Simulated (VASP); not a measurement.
**Mesh, vacuum, cutoff and functional for a single sheet of PtSe2**

Aim: find which settings matter for a slab model of a single sheet of PtSe2, and what they cost.

Method: PBE; plane waves and PAW (Se, Pt), in the first sound run; inputs show where later runs differ, in VASP 6.6.1.

## 1. The structure

The cell holds 3 atoms: 2 Se and 1 Pt. Its edges and angles: a = 3.724 Å, b = 3.724 Å, c = 17.531 Å, α = 90.0°, β = 90.0°, γ = 120.0°. It derives from PtSe2 (Sudovikovite). 1 sheet cut from a layered arrangement of the crystal. Vacuum lies along c.

## 2. The base run

The base run sets the number that all others are held against.

Contents of INCAR:

```
SYSTEM = PtSe2
PREC = Normal
ENCUT = 350
EDIFF = 1E-06
NELM = 120
ISMEAR = 0
SIGMA = 0.05
LREAL = .FALSE.
ALGO = Normal
GGA = PE
NBANDS = 17
LASPH = .TRUE.
LORBIT = 11
LWAVE = .FALSE.
LCHARG = .FALSE.
KPAR = 4
IDIPOL = 3
LDIPOL = .TRUE.
DIPOL = 0.5 0.5 0.5
LVHAR = .TRUE.
LVACPOTAV = .TRUE.
NEDOS = 1500
```

Contents of POSCAR:

```
PtSe2
1.0
    3.7240000000      0.0000000000      0.0000000000
   -1.8620000000      3.2250786040      0.0000000000
    0.0000000000      0.0000000000     17.5310000000
Se Pt
2 1
Direct
    0.3333333330      0.6666666670      0.5721864130
    0.6666666670      0.3333333330      0.4278135870
    0.0000000000      0.0000000000      0.5000000000
```

Contents of KPOINTS:

```
Automatic mesh
0
Gamma
9 9 1
0 0 0
```

The projector-augmented-wave data sets are Se and Pt (PBE family, release 64).

Run with:

```bash
$ mpirun -np 4 vasp_std
```

Planned after this: another mesh, mesh points along a 3, k-mesh 3×3×1; another mesh, mesh points along a 6, k-mesh 6×6×1; another mesh, mesh points along a 12, k-mesh 12×12×1; side by side; another vacuum, vacuum width 5; another vacuum, vacuum width 8; another vacuum, vacuum width 24; the series together; A lower cutoff, ENCUT 210; A lower cutoff, ENCUT 280; another smearing width, SIGMA 0.02; another smearing width, SIGMA 0.4; another level, functional LDA, disp none; another level, functional PBEsol, disp none; another level, functional RPBE, disp none; another level, functional optB88-vdW, disp nonlocal; another level, functional r2SCAN, disp none; comparing the runs; with spin orbit coupling; the ladder; all runs together.

Q: Predict the highest filled level below the vacuum.

The base run puts the highest filled level 5.76 eV below the vacuum at the upper face. Among the meshes tried the largest shift is -0.14 eV (mesh 3 x 3, at 0.58 times the cost). Among the vacuum widths the largest shift is -0.04 eV (vacuum 8 A, at 0.56 times the cost). The lower cutoffs shift it by about 0.01 eV or less. The smearing widths shift it by about 0.01 eV or less. With vacuum 5 A no flat vacuum forms, so no level is given there, and the line on vacuum widths holds for the others alone. The densest mesh still moves the level by -0.06 eV, so the base mesh is converged no better than that. The functionals span 0.37 eV, from RPBE to r2SCAN. Where the program printed no vacuum level, the number is read from the planar average about a third of the way across the gap. The program warns that it found no field-free region at its default tolerance, also in runs whose level could not be checked against a flat part of the potential; that adds doubt to those levels.

* highest filled level below the vacuum: 5.76 eV

The thickness of the slab was not varied, and the small cell can't reconstruct. Costs come from a shared host, and the base run also writes a finer density of states, so small ratios mean little. All runs hold the atoms as cut and share one family of PAW data sets, so relaxation and each functional's own lattice are left out.

Measured cost of this study's runs, whether or not they are used above (VASP, SCF, PtSe2, 3 atoms), all on 4 MPI ranks of Intel Xeon Platinum 8488C (Sapphire Rapids), shared host:

| level | k-mesh | cutoff | runs | wall time |
| --- | --- | --- | --- | --- |
| PBE | 9×9×1 | 350 eV | 6 | 3.2 to 11 s each |
| PBE | 3×3×1 | 350 eV | 1 | 4.2 s |
| PBE | 6×6×1 | 350 eV | 1 | 5.8 s |
| PBE | 12×12×1 | 350 eV | 1 | 8.6 s |
| PBE | 9×9×1 | 210 eV | 1 | 4.2 s |
| PBE | 9×9×1 | 280 eV | 1 | 4.8 s |
| LDA | 9×9×1 | 350 eV | 1 | 5.2 s |
| PBEsol | 9×9×1 | 350 eV | 1 | 6.4 s |
| RPBE | 9×9×1 | 350 eV | 1 | 6 s |
| optB88-vdW | 9×9×1 | 350 eV | 1 | 43 s |
| r2SCAN | 9×9×1 | 350 eV | 1 | 17 s |
| PBE, spin-orbit | 9×9×1 | 350 eV | 1 | 25 s |

[Lines on the potential files, build, host, timing and source positions are cut from VASP's logs without a mark.]

[Logs are printed without paths, hosts, clocks, repeated set-up lines and the standing remarks that a program may print on its own settings, such as how far it seeks lower states.]

[Hosts, paths, dates, database ids (printed as entryN), source tags and the programs' standing remarks are cut or masked in the printed files.]

[Runs that stopped without an error message from VASP are left out.]

[In band tables of VASP the shares of atoms and orbitals are scaled to a sum of 1 inside the atoms' spheres.]
